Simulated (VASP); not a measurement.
# Cl-terminated Ge(111): relaxation, ionisation energy and affinity, part 3 of 3

Aim: ionisation energy and electron affinity of Cl-terminated Ge(111), from a slab and a bulk run lined up through core potentials.

VASP 6.6.1, plane waves and PAW; the level of theory is named at each step.

So far. Step 3 (Band edges of the bulk): The run ends at a pressure of -0.19 GPa. Step 4 (Surface relaxation): The run ended after 11 ionic steps, 0.014 eV below its first step, once the forces on the free atoms met EDIFFG = -0.03.

## 5. Potential and states of the slab

Level of this step: PBEsol; plane waves and PAW (Ge, H, Cl) (VASP).

A static run writes the electrostatic potential without exchange and correlation (LVHAR), which is flat in the vacuum and gives the level to count from. The dipole correction cancels the field that unlike faces would set up across the vacuum.

The input, INCAR:

```
SYSTEM = Ge10HCl
PREC = Normal
ENCUT = 320
EDIFF = 1E-06
NELM = 120
ISMEAR = 0
SIGMA = 0.03
LREAL = .FALSE.
ALGO = Fast
GGA = PS
NBANDS = 36
LORBIT = 11
LWAVE = .FALSE.
LCHARG = .TRUE.
KPAR = 4
LASPH = .TRUE.
IDIPOL = 3
LDIPOL = .TRUE.
DIPOL = 0.5 0.5 0.493
LVHAR = .TRUE.
LVACPOTAV = .TRUE.
NEDOS = 1500
```

The input, POSCAR:

```
Ge10HCl
1.0
    4.0349446758      0.0000000000      0.0000000000
    2.0174723379      3.4943645921      0.0000000000
    0.0000000000      0.0000000000     33.7117037612
Ge H Cl
10 1 1
Direct
    0.3333333300      0.3333333300      0.2846158443
    0.6666666700      0.6666666700      0.3078770370
    0.6666666700      0.6666666700      0.3808950777
    0.0000000000      0.0000000000      0.4053938391
    0.0000000000      0.0000000000      0.4787851299
    0.3333333300      0.3333333300      0.5034289977
    0.3333333300      0.3333333300      0.5768391409
    0.6666666700      0.6666666700      0.6014495150
    0.6666666700      0.6666666700      0.6747797601
    0.0000000000      0.0000000000      0.6979851800
    0.3333333300      0.3333333300      0.2381074904
    0.0000000000      0.0000000000      0.7623362879
```

The input, KPOINTS:

```
Automatic mesh
0
Gamma
9 9 1
0 0 0
```

The input, KPOINTS_OPT:

```
Line mode
14
Line-mode
Reciprocal
  0.00000000   0.00000000   0.00000000 GAMMA
  0.00000000  -0.50000000   0.00000000 M

  0.00000000  -0.50000000   0.00000000 M
  0.33333333  -0.33333333   0.00000000 K

  0.33333333  -0.33333333   0.00000000 K
  0.00000000   0.00000000   0.00000000 GAMMA
```

The projector-augmented-wave data sets are Ge, H and Cl (PBE family, release 64).

On the command line:

```sh
$ mpirun -np 4 vasp_std
```

What it wrote:

```text
[... set-up lines as in an earlier step ...]
 entering main loop
       N       E                     dE             d eps       ncg     rms          rms(c)
DAV:   1     0.209190793651E+03    0.20919E+03   -0.12504E+04   864   0.689E+02
DAV:   2    -0.303451708514E+02   -0.23954E+03   -0.22883E+03  1204   0.155E+02
DAV:   3    -0.550962964743E+02   -0.24751E+02   -0.24313E+02  1052   0.532E+01
DAV:   4    -0.558497113268E+02   -0.75341E+00   -0.75010E+00  1168   0.104E+01
DAV:   5    -0.558739872701E+02   -0.24276E-01   -0.24265E-01  1140   0.183E+00    0.893E+00
RMM:   6    -0.552434468542E+02    0.63054E+00   -0.38178E-01   922   0.197E+00    0.546E+00
RMM:   7    -0.549618435604E+02    0.28160E+00   -0.72461E-01   956   0.291E+00    0.643E-01
RMM:   8    -0.549585081731E+02    0.33354E-02   -0.57363E-02  1055   0.995E-01    0.284E-01
RMM:   9    -0.549570710250E+02    0.14371E-02   -0.14539E-02  1111   0.444E-01    0.141E-01
RMM:  10    -0.549570787950E+02   -0.77699E-05   -0.27394E-03  1109   0.183E-01    0.782E-02
RMM:  11    -0.549573794803E+02   -0.30069E-03   -0.10670E-03  1054   0.113E-01    0.278E-02
RMM:  12    -0.549574814541E+02   -0.10197E-03   -0.36447E-04  1170   0.606E-02    0.192E-02
RMM:  13    -0.549577710101E+02   -0.28956E-03   -0.17254E-04  1070   0.420E-02    0.103E-02
RMM:  14    -0.549579088517E+02   -0.13784E-03   -0.67420E-05  1106   0.244E-02    0.887E-03
RMM:  15    -0.549581120238E+02   -0.20317E-03   -0.61845E-05  1082   0.203E-02    0.524E-03
RMM:  16    -0.549581446701E+02   -0.32646E-04   -0.10066E-05   974   0.968E-03    0.327E-03
RMM:  17    -0.549581887727E+02   -0.44103E-04   -0.34128E-06   862   0.583E-03    0.179E-03
RMM:  18    -0.549582110577E+02   -0.22285E-04   -0.23620E-06   859   0.393E-03    0.154E-03
RMM:  19    -0.549582273328E+02   -0.16275E-04   -0.10954E-06   794   0.296E-03    0.847E-04
RMM:  20    -0.549582326129E+02   -0.52802E-05   -0.29819E-07   631   0.170E-03    0.477E-04
RMM:  21    -0.549582377245E+02   -0.51116E-05   -0.30952E-07   659   0.152E-03    0.471E-04
RMM:  22    -0.549582389792E+02   -0.12547E-05   -0.67713E-08   445   0.103E-03    0.306E-04
RMM:  23    -0.549582394031E+02   -0.42390E-06   -0.29895E-08   391   0.951E-04
 -----------------------------------------------------------------------------
|                                                                             |
|           W    W    AA    RRRRR   N    N  II  N    N   GGGG   !!!           |
|           W    W   A  A   R    R  NN   N  II  NN   N  G    G  !!!           |
|           W    W  A    A  R    R  N N  N  II  N N  N  G       !!!           |
|           W WW W  AAAAAA  RRRRR   N  N N  II  N  N N  G  GGG   !            |
|           WW  WW  A    A  R   R   N   NN  II  N   NN  G    G                |
|           W    W  A    A  R    R  N    N  II  N    N   GGGG   !!!           |
|                                                                             |
|     Did not find any points to average over, which means that no vacuum     |
|     field-free region was found. Please increase the size of  your cell     |
|     in the dimension of the dipole correction to obtain accurate            |
|     workfunction values.                                                    |
|                                                                             |
 -----------------------------------------------------------------------------

   1 F= -.54958239E+02 E0= -.54958239E+02  d E =-.992858E-07
 Start KPOINTS_OPT (optional k-point list driver)
k-point batch [1-12\42]
       N       E                     dE             ncg
DAV:   1    -0.260444248263E+03   -0.47434E+04      864
DAV:   2    -0.302847651369E+04   -0.27680E+04     1204
DAV:   3    -0.333871666125E+04   -0.31024E+03     1080
DAV:   4    -0.335028080656E+04   -0.11564E+02     1168
DAV:   5    -0.335061857610E+04   -0.33777E+00     1224
DAV:   6    -0.335062932269E+04   -0.10747E-01     1236
DAV:   7    -0.335062959567E+04   -0.27299E-03     1280
DAV:   8    -0.335062960373E+04   -0.80560E-05     1156
DAV:   9    -0.335062960398E+04   -0.25111E-06      808
[...]
k-point batch [37-42\42]
       N       E                     dE             ncg
DAV:   1     0.518779716015E+04   -0.72244E+03      432
DAV:   2     0.378247746522E+04   -0.14053E+04      596
DAV:   3     0.361116715771E+04   -0.17131E+03      572
DAV:   4     0.360377455449E+04   -0.73926E+01      608
DAV:   5     0.360351111531E+04   -0.26344E+00      648
DAV:   6     0.360350517410E+04   -0.59412E-02      616
DAV:   7     0.360350494007E+04   -0.23403E-03      680
DAV:   8     0.360350493523E+04   -0.48423E-05      600
DAV:   9     0.360350493504E+04   -0.18811E-06      424
```

It took 37 s on 4 MPI ranks of Intel Xeon 6975P-C (Granite Rapids), shared host; peak memory 1.2 GiB; 2.4 min of CPU time.

OUTCAR, selected parts (step 5):

```text
   NELECT =      48.0000    total number of electrons

 dipolmoment           0.000000      0.000000      0.127923 electrons x Angstroem

 E-fermi :  -0.4422

 k-point     1 :       0.0000    0.0000    0.0000
  band No.  band energies     occupation
    ...
     20      -1.2095      2.00000
     21      -0.8274      2.00000
     22      -0.8274      2.00000
     23      -0.5323      1.99998
     24      -0.5323      1.99998
     25      -0.3554      0.00004
     26      -0.2689      0.00000
     27      -0.1925      0.00000
     28       0.0801      0.00000
     29       0.3013      0.00000
    ...

  Total       -0.2036412     -0.2036412     -0.9007028      0.0000000     -0.0000000      0.0000000
  in kB       -0.6864197     -0.6864197     -3.0360267      0.0000000     -0.0000000      0.0000000
  external PRESSURE =      -1.4696221 kB  Pullay stress =       0.0000000 kB

 POSITION                                       TOTAL-FORCE (eV/Angst)
 -----------------------------------------------------------------------------------
      2.01747      1.16479      9.59489         0.000000      0.000000      0.007930
      4.03494      2.32958     10.37906         0.000000      0.000000      0.012357
      4.03494      2.32958     12.84062         0.000000      0.000000      0.018468
      0.00000      0.00000     13.66652         0.000000      0.000000      0.017565
      0.00000      0.00000     16.14066         0.000000      0.000000      0.014200
      2.01747      1.16479     16.97145         0.000000      0.000000     -0.013899
      2.01747      1.16479     19.44623        -0.000000     -0.000000     -0.028154
      4.03494      2.32958     20.27589         0.000000      0.000000     -0.016525
      4.03494      2.32958     22.74798         0.000000      0.000000     -0.004785
      0.00000      0.00000     23.53027        -0.000000     -0.000000     -0.018370
      2.01747      1.16479      8.02701         0.000000      0.000000      0.015433
      0.00000      0.00000     25.69966         0.000000      0.000000     -0.004220
 -----------------------------------------------------------------------------------
    total drift:                                0.000103      0.000060      0.001129

  FREE ENERGIE OF THE ION-ELECTRON SYSTEM (eV)
  ---------------------------------------------------
  free  energy   TOTEN  =       -54.9582394031 eV

  energy  without entropy=      -54.9582393038  energy(sigma->0) =      -54.95823935

 vacuum level on the upper side and lower side of the slab         5.348         3.706

[... 7 parts as in an earlier step ...]

[... 10 further parts left out ...]
```

Numbers from this step:

```yaml
electronic_cycles: 23
fermi_energy: -0.4422 eV
least_gap_on_mesh_and_path: 0.1769 eV
least_direct_gap_on_mesh_and_path: 0.1769 eV
dipole_moment: 0, 0, 0.1279 e·Å
vacuum_levels: 5.348, 3.706 eV
ionisation_potentials_of_the_upper_and_lower_face: 5.880, 4.238 eV
electron_affinities_of_the_upper_and_lower_face: 5.703, 4.061 eV
```

Electronic bands along the path, in eV, zero at the valence-band top; v1 is the highest filled band, c1 the lowest empty one:

```tsv
point	v4	v3	v2	v1	c1	c2	c3	c4
Γ	-0.30	-0.30	0.00	0.00	0.18	0.26	0.34	0.61
0.46 of the way	-1.44	-1.13	-1.00	-0.69	1.03	1.31	1.51	1.69
M	-2.07	-1.76	-1.62	-1.29	0.53	0.82	1.02	1.24
0.54 of the way	-2.57	-2.28	-2.07	-1.70	1.39	1.82	2.05	2.59
K	-2.54	-2.46	-2.23	-1.97	1.68	1.90	1.97	2.59
0.46 of the way	-2.30	-1.86	-1.77	-1.07	1.91	2.06	2.14	2.69
Γ	-0.30	-0.30	0.00	0.00	0.18	0.26	0.34	0.61
```

Of the projections kept (Ge, H, Cl), the largest for each band there; the rest of the weight can lie on other orbitals:

```tsv
point	v4	v3	v2	v1	c1	c2	c3	c4
Γ	Ge 0.95	Ge 0.95	Ge 0.96	Ge 0.96	Ge 1.00	Ge 0.95	Ge 0.99	Ge 0.99
M	Ge 0.88	Ge 0.88	Ge 0.88	Ge 0.79	Ge 0.93	Ge 1.00	Ge 0.99	Ge 0.94
K	Ge 0.95	Ge 0.99	Ge 0.68	Ge 0.70	Ge 0.89	Ge 0.96	Ge 0.98	Ge 0.82
Γ	Ge 0.95	Ge 0.95	Ge 0.96	Ge 0.96	Ge 1.00	Ge 0.95	Ge 0.99	Ge 0.99
```

Zero at the Fermi level. Table of planar average of the electrostatic potential by height:

```tsv
height (Å)	planar average of the electrostatic potential (eV)
0	4.21
1	4.15
2	4.15
3	4.15
4	4.15
5	4.15
6	4.14
7	4.02
8	2.39
9	-2.46
10	-9.66
11	-2.19
12	0.308
13	-7.92
14	-4.41
15	1.95
16	-5.20
17	-5.95
18	1.70
19	-3.74
20	-8.95
21	-0.920
22	-0.719
23	-9.05
24	-3.65
25	1.75
26	-3.16
27	5.48
28	5.78
29	5.79
30	5.79
31	5.79
32	5.79
33	5.75
```

Density of states in the PAW spheres, an atom over height of the layer and energy from the Fermi level.

Ten even steps from '_' (0.00 states/eV) to '@' (1.58 states/eV), each cell a mean:
```
________________________
________________________
________________________
________________________
____....................
__......::::::....::..::
__::::::::--::::----..++
__..::::::....::::..__==
__::::--::::::::::....@@
__::::::::::::::::..::%%
__::................::**
__....................--
::--::......______..--==
__________________....--
________________________
________________________
________________________
________________________
____..________........__
__....................__
__..::::::..::..::::..__
__..::................__
```
Columns: height of the layer (Å) from 8 to 25.7 (not evenly spaced); rows upwards: energy from the Fermi level (eV) from -7.9 to 0.5.

Electrostatic potential energy in the ca plane at fractional y = 0.000, with atoms of Ge and Cl within 0.2 Å of it. With pseudopotentials it is smooth inside the atoms' cores, unlike the true potential.

Ten even steps from '0' (-28 eV) to '9' (4 eV), each cell a mean:
```
99999999999999999999999999999999820530571162
99999999999999999999999999999999861003785100
99999999999999999999999999999999886567888656
99999999999999999999999888889999888889999888
99999999999999999999998877788998888899999988
99999999999999999999998877788998888899999998
99999999999999999999999887888999888899999988
99999999999999999999999988889999887778998877
99999999999999999999999999999999874126887313
99999999999999999999999999999999830101673010
99999999999999999999999999999999711960560394
```
Columns run along c (16.0 Å, from fractional 0.02 to 0.50 of the cell; values clipped at the 3rd and 97th percentile), rows up along a (4.0 Å). Atoms in or near the plane, at fractional coordinates: Ge at (0.41, 0.00), Ge at (0.48, 0.00).

Valence density in the ca plane at fractional y = 0.000, with atoms of Ge and Cl within 0.2 Å of it. It is the smooth field of the valence electrons, not physical close to the nuclei.

Ten steps, logarithmic in the rise over the least value, from '0' (-0.1 e/Å³) to '9' (1.6 e/Å³), each cell a mean:
```
66543333333333346664578999996433333333333333
76543334444433445676667899975433333333333333
66544444555444445666655677754333333333333333
66544455666554455666544455543333333333333333
65554556776654455665443333333333333333333333
55554556777655455655443333333333333333333333
65554456666554455665544444433333333333333333
66544445555544445666555566654333333333333333
76544344444443445677666789865333333333333333
76543333444333345666677999986433333333333333
66543333333333346650578997996433333333333333
```
Columns run along c (16.0 Å, from fractional 0.49 to 0.97 of the cell), rows up along a (4.0 Å). Atoms in or near the plane, at fractional coordinates: Ge at (0.70, 0.00), Cl at (0.76, 0.00).

The map of layer states is cut here 0.5 eV above the Fermi level, so it leaves out the states above that.

The vacuum level lies 5.88 eV above the highest filled level at the upper face; the two faces differ by 1.64 eV, the step that the slab's dipole of 0.128 e·Å makes.

VASP counts the dipole in electrons times Å, so a positive number points the physical dipole along −c.

The program found no field-free point at its default tolerance, but its printed level agrees with the flat part of the planar average.

## 6. Lining up bulk and slab

This step: band edges against the vacuum, PBEsol; plane waves and PAW (VASP 6.6.1).

No new run; the numbers come from the runs before.

This step gave:

```yaml
ionisation_energy: 5.813 eV
offset_spread: 0.01560 eV
bulk_gap: 0 eV
slab_gap: 0.1769 eV
```

The averaged core potentials of the four middle atoms lie -3.898 eV from those of the bulk run. The Fermi level of the gapless bulk (3.434 eV), moved by that offset, is taken from the upper vacuum level (5.348 eV).

## 7. Results

```
ionisation energy : 5.81 eV
```

**Reading.** The bulk Fermi level lies 5.81 eV below the vacuum of Cl-terminated Ge(111); the bulk gap is closed at this level, so no affinity is given. The offsets of the four middle atoms spread by 0.02 eV; a shift common to all four would not show in it. One thickness was run. Semilocal band edges put the valence top too high and the gap too small. Spin-orbit coupling, left out here, would raise the valence top further.

Calculation against experiment:

```
              quantity  measured          PBEsol
lattice constant a (Å)     5.657  5.706 (+0.9 %)
```

Measured values from pmc:5171917 (2016).

How well it matches: The lattice constant a is off by +0.9 %: fair agreement. The grades are ours: good and fair within 0.7 and 1.5 % for the lattice constant a. Zero-point motion and thermal expansion are not in the computed lattice constants. As a rule both would widen the computed cell, so the excess over experiment is if anything larger than shown.

[Lines on the potential files, build, host, timing and source positions are cut from VASP's logs without a mark.]

[Logs are printed without paths, hosts, clocks, repeated set-up lines and the standing remarks that a program may print on its own settings, such as how far it seeks lower states.]

[Hosts, paths, dates, database ids (printed as entryN), source tags and the programs' standing remarks are cut or masked in the printed files.]

[Runs that stopped without an error message from VASP are left out.]

[In band tables of VASP the shares of atoms and orbitals are scaled to a sum of 1 inside the atoms' spheres.]
